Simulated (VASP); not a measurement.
# GdSi2Rh2 (I4/mmm) in VASP: single point with LDA+U

Aim: the single point of GdSi2Rh2 with LDA+U.

Everything below comes from runs of VASP 6.6.1. Logs are shortened: lines on timing, memory, paths and dates and some standing lists are left out, and cuts for length are marked.

## Step 1: The cell of the first run

It takes space group I4/mmm (No. 139, tetragonal). The conventional cell has a = 4.054 Å, b = 4.054 Å, c = 10.013 Å, α = 90.00°, β = 90.00°, γ = 90.00°. Gd (site symmetry 4/mmm) has 10 Si at 3.12 to 3.77 Å and 8 Rh at 3.22 Å and 4 Gd at 4.05 Å within 4.1 Å. Within 3.2 Å of Si (site symmetry 4mm) lie 4 Rh at 2.39 Å and 1 Si at 2.47 Å and 4 Gd at 3.12 Å. Rh (site symmetry -4m2) has 4 Si at 2.39 Å and 4 Rh at 2.87 Å and 4 Gd at 3.22 Å within 3.3 Å.

## Step 2: Single point, LDA+U, collinear spin, antiferromagnetic start

The input, INCAR:

```
SYSTEM = GdSi2Rh2
ALGO = Normal
EDIFF = 1E-6
ENCUT = 520
GGA = CA
ISIF = 2
ISMEAR = -1
ISPIN = 2
KPAR = 4
LASPH = .TRUE.
LCHARG = .TRUE.
LDAU = .TRUE.
LDAUJ = 0 0 0
LDAUL = 3 -1 -1
LDAUPRINT = 1
LDAUTYPE = 2
LDAUU = 1.2 0 0
LMAXMIX = 6
LORBIT = 11
LREAL = .FALSE.
LVHAR = .TRUE.
LWAVE = .FALSE.
MAGMOM = 7.72 -7.72 0 0 0 0 0 0 0 0
NBANDS = 71
NELM = 150
PREC = Accurate
SIGMA = 0.1
```

The input, KPOINTS:

```
k-points
0
G
  6 5 6
  0 0 0
```

The input, POSCAR:

```
GdSi2Rh2
1.0
   -4.0542423800      4.0542423800      0.0000000000
    4.0542423800      4.0542423800      0.0000000000
    2.0271211900     -2.0271211900     -5.0063684800
Gd Si Rh
2 4 4
Direct
    0.0000000000      0.0000000000      0.0000000000
    0.5000000000      0.5000000000      0.0000000000
    0.3768662800      0.0000000000      0.7537325600
    0.8768662800      0.5000000000      0.7537325600
    0.6231337200      0.0000000000      0.2462674400
    0.1231337200      0.5000000000      0.2462674400
    0.0000000000      0.2500000000      0.5000000000
    0.5000000000      0.7500000000      0.5000000000
    0.5000000000      0.2500000000      0.5000000000
    0.0000000000      0.7500000000      0.5000000000
```

Potentials or basis: VASP PAW PBE potentials, release 64 (Gd, Si, Rh_pv).

Started as:

```bash
> cat potpaw_PBE.64/Gd/POTCAR potpaw_PBE.64/Si/POTCAR potpaw_PBE.64/Rh_pv/POTCAR > POTCAR
> mpirun -np 4 vasp_std > vasp.out
```

OUTCAR:

```text
SYSTEM = GdSi2Rh2
   EDIFF = 1E-6
   ENCUT = 520
   GGA = CA
   ISIF = 2
   ISMEAR = -1
   ISPIN = 2
   LASPH = .TRUE.
   LORBIT = 11
   LREAL = .FALSE.
   NELM = 150
   PREC = Accurate

 ion  position               nearest neighbor table
   1  0.000  0.000  0.000-   5 3.12   3 3.12   4 3.12   5 3.12   6 3.12   4 3.12   6 3.12   3 3.12
                            10 3.22   7 3.22  10 3.22   7 3.22   8 3.22   9 3.22   8 3.22   9 3.22
   2  0.500  0.500  0.000-   6 3.12   3 3.12   4 3.12   5 3.12   6 3.12   3 3.12   5 3.12   4 3.12
                            10 3.22   8 3.22   9 3.22   7 3.22   8 3.22   9 3.22   7 3.22  10 3.22
   3  0.377  0.000  0.754-   8 2.39   9 2.39   7 2.39  10 2.39   5 2.47   2 3.12   1 3.12   1 3.12
                             2 3.12
   4  0.877  0.500  0.754-   7 2.39  10 2.39   9 2.39   8 2.39   6 2.47   2 3.12   2 3.12   1 3.12
                             1 3.12
   5  0.623  0.000  0.246-   8 2.39   9 2.39   7 2.39  10 2.39   3 2.47   2 3.12   1 3.12   2 3.12
                             1 3.12
   6  0.123  0.500  0.246-   7 2.39  10 2.39   9 2.39   8 2.39   4 2.47   2 3.12   1 3.12   1 3.12
                             2 3.12
   7  0.000  0.250  0.500-   4 2.39   6 2.39   5 2.39   3 2.39   9 2.87  10 2.87  10 2.87   9 2.87
                             1 3.22   1 3.22   2 3.22   2 3.22
   8  0.500  0.750  0.500-   3 2.39   5 2.39   4 2.39   6 2.39   9 2.87  10 2.87   9 2.87  10 2.87
                             2 3.22   1 3.22   2 3.22   1 3.22
   9  0.500  0.250  0.500-   3 2.39   5 2.39   4 2.39   6 2.39   7 2.87   8 2.87   8 2.87   7 2.87
                             2 3.22   1 3.22   2 3.22   1 3.22
  10  0.000  0.750  0.500-   4 2.39   6 2.39   5 2.39   3 2.39   7 2.87   8 2.87   7 2.87   8 2.87
                             1 3.22   1 3.22   2 3.22   2 3.22

  LATTYP: Found a base centered orthorhombic cell.
 ALAT       =     5.7335645589
 B/A-ratio  =     1.7463371794
 C/A-ratio  =     1.0000000000

  Lattice vectors:

 A1 = (   2.0271211900,  -2.0271211900,   5.0063684800)
 A2 = (   2.0271211900,  -2.0271211900,  -5.0063684800)
 A3 = (   4.0542423800,   4.0542423800,   0.0000000000)

Analysis of symmetry for initial positions (statically):
=====================================================================
 Subroutine PRICEL returns following result:

  LATTYP: Found a body centered tetragonal cell.
 ALAT       =     4.0542423800
 C/A-ratio  =     2.4696937236
[... 12 lines left out ...]
 Subroutine GETGRP returns: Found  8 space group operations
 (whereof  8 operations were pure point group operations)
 out of a pool of  8 trial point group operations.

The static configuration has the point symmetry D_2h.

Analysis of symmetry for dynamics (positions and initial velocities):
=====================================================================
 Subroutine PRICEL returns following result:

  LATTYP: Found a body centered tetragonal cell.
 ALAT       =     4.0542423800
 C/A-ratio  =     2.4696937236
[... 12 lines left out ...]
 Subroutine GETGRP returns: Found  8 space group operations
 (whereof  8 operations were pure point group operations)
 out of a pool of  8 trial point group operations.

The dynamic configuration has the point symmetry D_2h.
[... 242 lines left out ...]
  o =  0.0079  v = -0.6295 -0.0000 -0.3221  0.0000  0.3221 -0.0000 -0.6295  0.0000  0.0000  0.0000  0.0000  0.0000  0.0000  0.0000      0.0000  0.0000  0.0000  0.0000  0.0000  0.0000  0.0000  0.0000  0.0000  0.0000  0.0000  0.0000  0.0000  0.0000
  o =  0.0080  v = -0.6356  0.0000 -0.3098  0.0000 -0.3098  0.0000  0.6356  0.0000  0.0000  0.0000  0.0000  0.0000  0.0000  0.0000      0.0000  0.0000  0.0000  0.0000  0.0000  0.0000  0.0000  0.0000  0.0000  0.0000  0.0000  0.0000  0.0000  0.0000
  o =  0.0081  v =  0.0000  0.0358  0.0000  0.9994 -0.0000 -0.0000  0.0000  0.0000  0.0000  0.0000  0.0000  0.0000  0.0000  0.0000      0.0000  0.0000  0.0000  0.0000  0.0000  0.0000  0.0000  0.0000  0.0000  0.0000  0.0000  0.0000  0.0000  0.0000
  o =  0.0172  v =  0.3098 -0.0000 -0.6356  0.0000 -0.6356 -0.0000 -0.3098  0.0000  0.0000  0.0000  0.0000  0.0000  0.0000  0.0000      0.0000  0.0000  0.0000  0.0000  0.0000  0.0000  0.0000  0.0000  0.0000  0.0000  0.0000  0.0000  0.0000  0.0000
  o =  0.0175  v = -0.3221 -0.0000  0.6295 -0.0000 -0.6295 -0.0000 -0.3221  0.0000  0.0000  0.0000  0.0000  0.0000  0.0000  0.0000      0.0000  0.0000  0.0000  0.0000  0.0000  0.0000  0.0000  0.0000  0.0000  0.0000  0.0000  0.0000  0.0000  0.0000
  o =  0.0245  v = -0.0000 -0.0000  0.0000  0.0000 -0.0000  1.0000 -0.0000  0.0000  0.0000  0.0000  0.0000  0.0000  0.0000  0.0000      0.0000  0.0000  0.0000  0.0000  0.0000  0.0000  0.0000  0.0000  0.0000  0.0000  0.0000  0.0000  0.0000  0.0000
  o =  0.9867  v =  0.0000  0.0000  0.0000  0.0000  0.0000  0.0000  0.0000 -0.6038 -0.0000  0.3680  0.0000 -0.3680  0.0000 -0.6038      0.0000  0.0000  0.0000  0.0000  0.0000  0.0000  0.0000  0.0000  0.0000  0.0000  0.0000  0.0000  0.0000  0.0000
  o =  0.9867  v =  0.0000  0.0000  0.0000  0.0000  0.0000  0.0000  0.0000 -0.6061  0.0000  0.3641 -0.0000  0.3641  0.0000  0.6061      0.0000  0.0000  0.0000  0.0000  0.0000  0.0000  0.0000  0.0000  0.0000  0.0000  0.0000  0.0000  0.0000  0.0000
  o =  0.9873  v =  0.0000  0.0000  0.0000  0.0000  0.0000  0.0000  0.0000  0.0000  1.0000  0.0000  0.0035 -0.0000 -0.0000 -0.0000      0.0000  0.0000  0.0000  0.0000  0.0000  0.0000  0.0000  0.0000  0.0000  0.0000  0.0000  0.0000  0.0000  0.0000
  o =  0.9874  v =  0.0000  0.0000  0.0000  0.0000  0.0000  0.0000  0.0000  0.0000  0.0000 -0.0000  0.0000 -0.0000  1.0000  0.0000      0.0000  0.0000  0.0000  0.0000  0.0000  0.0000  0.0000  0.0000  0.0000  0.0000  0.0000  0.0000  0.0000  0.0000
  o =  0.9880  v =  0.0000  0.0000  0.0000  0.0000  0.0000  0.0000  0.0000 -0.3641  0.0000 -0.6061  0.0000 -0.6061 -0.0000  0.3641      0.0000  0.0000  0.0000  0.0000  0.0000  0.0000  0.0000  0.0000  0.0000  0.0000  0.0000  0.0000  0.0000  0.0000
  o =  0.9880  v =  0.0000  0.0000  0.0000  0.0000  0.0000  0.0000  0.0000 -0.3680  0.0000 -0.6038 -0.0000  0.6038  0.0000 -0.3680      0.0000  0.0000  0.0000  0.0000  0.0000  0.0000  0.0000  0.0000  0.0000  0.0000  0.0000  0.0000  0.0000  0.0000
  o =  0.9884  v =  0.0000  0.0000  0.0000  0.0000  0.0000  0.0000  0.0000  0.0000  0.0035 -0.0000 -1.0000 -0.0000  0.0000  0.0000      0.0000  0.0000  0.0000  0.0000  0.0000  0.0000  0.0000  0.0000  0.0000  0.0000  0.0000  0.0000  0.0000  0.0000

 number of electron     112.0000020 magnetization      -0.0000000

 Free energy of the ion-electron system (eV)
  ---------------------------------------------------
  ext. energy  EPLUGINS =         0.00000000
  ---------------------------------------------------
  free energy    TOTEN  =       -93.33035398 eV

  energy without entropy =      -93.18020889  energy(sigma->0) =      -93.25528144

 E-fermi :   8.4203     XC(G=0): -12.2822

 val. band max:        8.4080430605   @ k =   0.1667   0.4000   0.3333
 cond. band min:       8.4320044544   @ k =   0.0000   0.4000   0.3333
 fundamental gap:      0.0239613939
 Fermi energy:         8.4202749030

 spin component 1

 k-point     1 :       0.0000    0.0000    0.0000
  band No.  band energies     occupation
      1     -38.2401      1.00000
      2     -38.2389      1.00000
      3     -38.2132      1.00000
      4     -38.2124      1.00000
      5     -38.0204      1.00000
      6     -38.0187      1.00000
[... 3401 lines left out ...]
     67       9.7913      0.00000
     68      10.2201      0.00000

 [... further k-points ...]

 [bands above 68 left out]

------------------------ aborting loop because EDIFF is reached ----------------------------------------

  FORCE on cell =-STRESS in cart. coord.  units (eV):
  Direction    XX          YY          ZZ          XY          YZ          ZX
  --------------------------------------------------------------------------------------
  -------------------------------------------------------------------------------------
  Total       -6.3311281     -6.3311281     -5.8980614     -0.0363031      0.0000000     -0.0000000
  in kB      -61.6338732    -61.6338732    -57.4179456     -0.3534122      0.0000000     -0.0000000
  external PRESSURE =     -60.2285640 kB  Pullay stress =       0.0000000 kB

 VOLUME and BASIS-vectors are now :
 -----------------------------------------------------------------------------
  energy-cutoff  :      520.00
  volume of cell :      164.58
      direct lattice vectors                 reciprocal lattice vectors
    -4.054242380  4.054242380  0.000000000    -0.123327604  0.123327604 -0.099872792
     4.054242380  4.054242380  0.000000000     0.123327604  0.123327604  0.000000000
     2.027121190 -2.027121190 -5.006368480     0.000000000  0.000000000 -0.199745585

 POSITION                                       TOTAL-FORCE (eV/Angst)
 -----------------------------------------------------------------------------------
      0.00000      0.00000      0.00000         0.000000     -0.000000     -0.000000
      0.00000      4.05424      0.00000         0.000000     -0.000000     -0.000000
      0.00000      0.00000     -3.77346        -0.000000      0.000000      0.134713
      0.00000      4.05424     -3.77346        -0.000000      0.000000      0.134713
     -2.02712      2.02712     -1.23291         0.000000     -0.000000     -0.134713
      2.02712      2.02712     -1.23291         0.000000     -0.000000     -0.134713
      2.02712      0.00000     -2.50318        -0.000000      0.000000     -0.000000
      2.02712      4.05424     -2.50318         0.000000     -0.000000     -0.000000
      0.00000      2.02712     -2.50318         0.000000      0.000000     -0.000000
      4.05424      2.02712     -2.50318        -0.000000      0.000000     -0.000000
 -----------------------------------------------------------------------------------
    total drift:                               -0.000000     -0.000000      0.000000

  FREE ENERGIE OF THE ION-ELECTRON SYSTEM (eV)
  ---------------------------------------------------
  free  energy   TOTEN  =       -93.3303539820 eV

  energy  without entropy=      -93.1802088927  energy(sigma->0) =      -93.25528144

 total charge

# of ion       s       p       d       f       tot
--------------------------------------------------
    1        2.024   5.589   0.549   6.995  15.157
    2        2.024   5.589   0.549   6.995  15.157
    3        0.751   0.896   0.000   0.000   1.647
    4        0.751   0.896   0.000   0.000   1.647
    5        0.751   0.896   0.000   0.000   1.647
    6        0.751   0.896   0.000   0.000   1.647
    7        0.381   6.336   7.267   0.000  13.984
    8        0.381   6.336   7.267   0.000  13.984
    9        0.381   6.336   7.267   0.000  13.984
   10        0.381   6.336   7.267   0.000  13.984
--------------------------------------------------
tot          8.577  40.106  30.165  13.990  92.838

 magnetization (x)

# of ion       s       p       d       f       tot
--------------------------------------------------
    1       -0.002  -0.059   0.088   6.818   6.846
    2        0.002   0.059  -0.088  -6.818  -6.846
    3        0.000  -0.000   0.000   0.000   0.000
    4       -0.000   0.000   0.000   0.000  -0.000
    5        0.000  -0.000   0.000   0.000   0.000
    6       -0.000   0.000   0.000   0.000  -0.000
    7        0.000   0.000   0.000   0.000   0.000
    8        0.000   0.000   0.000   0.000   0.000
    9        0.000   0.000   0.000   0.000   0.000
   10        0.000   0.000   0.000   0.000   0.000
--------------------------------------------------
tot          0.000   0.000   0.000   0.000   0.000
```

Wall time 7.6 min (4 MPI ranks of AMD EPYC 9R45 (Zen 5), shared host); peak memory 0.73 GiB.

Results:

* Free energy: -93.3304 eV
* Pressure: -6.0 GPa
* Largest force: 0.135 eV/Å
* Band gap on the k mesh: zero (filled and empty bands overlap)
* Net moment: 0.00 μB per cell
* Site moments: Gd +6.85, -6.85; Si +0.00, -0.00 (each value once); Rh +0.00 μB
* Valence electrons inside the program's atomic spheres: Gd 15.16; Si 1.65; Rh 13.98

Forces on the atoms (eV/Å):
```
Gd   0.000  0.000  0.000
Gd   0.000  0.000  0.000
Si   0.000  0.000  0.135
Si   0.000  0.000  0.135
Si   0.000  0.000 -0.135
Si   0.000  0.000 -0.135
Rh   0.000  0.000  0.000
Rh   0.000  0.000  0.000
Rh   0.000  0.000  0.000
Rh   0.000  0.000  0.000
```

Stress tensor (GPa, compression positive):
```
-6.16 -0.04  0.00
-0.04 -6.16  0.00
 0.00  0.00 -5.74
```

Levels at points of the mesh, in eV from the Fermi level:
Spin up:
```csv
k point,band 54,band 55,band 56,band 57,band 58,band 59
"(0.00, 0.00, 0.00)",-1.28,-0.88,-0.86,-0.52,-0.04,0.54
"(0.50, 0.00, 0.00)",-0.58,-0.40,-0.15,0.05,0.62,0.76
"(0.00, 0.00, 0.50)",-0.35,-0.34,-0.04,0.03,0.54,0.76
```
Spin down:
| k point | band 53 | band 54 | band 55 | band 56 | band 57 | band 58 | band 59 | band 60 |
| --- | --- | --- | --- | --- | --- | --- | --- | --- |
| (0.00, 0.00, 0.00) | -1.41 | -1.28 | -0.88 | -0.86 | -0.52 | -0.04 | 0.54 | 0.76 |
| (0.50, 0.00, 0.00) | -1.92 | -0.58 | -0.40 | -0.15 | 0.05 | 0.62 | 0.76 | 0.80 |
| (0.00, 0.00, 0.50) | -1.25 | -0.35 | -0.34 | -0.04 | 0.03 | 0.54 | 0.76 | 0.96 |

Eigenvalues of the final occupation matrices:
```tsv
site	spin	trace	eigenvalues
site 1 f	1	6.91	0.99 0.99 0.99 0.99 0.99 0.99 0.99
site 1 f	2	0.09	0.01 0.01 0.01 0.01 0.02 0.02 0.02
site 2 f	1	0.09	0.01 0.01 0.01 0.01 0.02 0.02 0.02
site 2 f	2	6.91	0.99 0.99 0.99 0.99 0.99 0.99 0.99
```

Caveat: the cell stands under tension; the antiferromagnetic order is the one typed at the start, and another may lie lower; the PAW data sets were made with another functional, which shifts forces and pressure a little; spin-orbit coupling is left out, which moves the levels of the heavy elements. The state reached can hang on the start; a lower one may exist.

The gap in the log of VASP goes by the Fermi energy; the results here count the filled bands.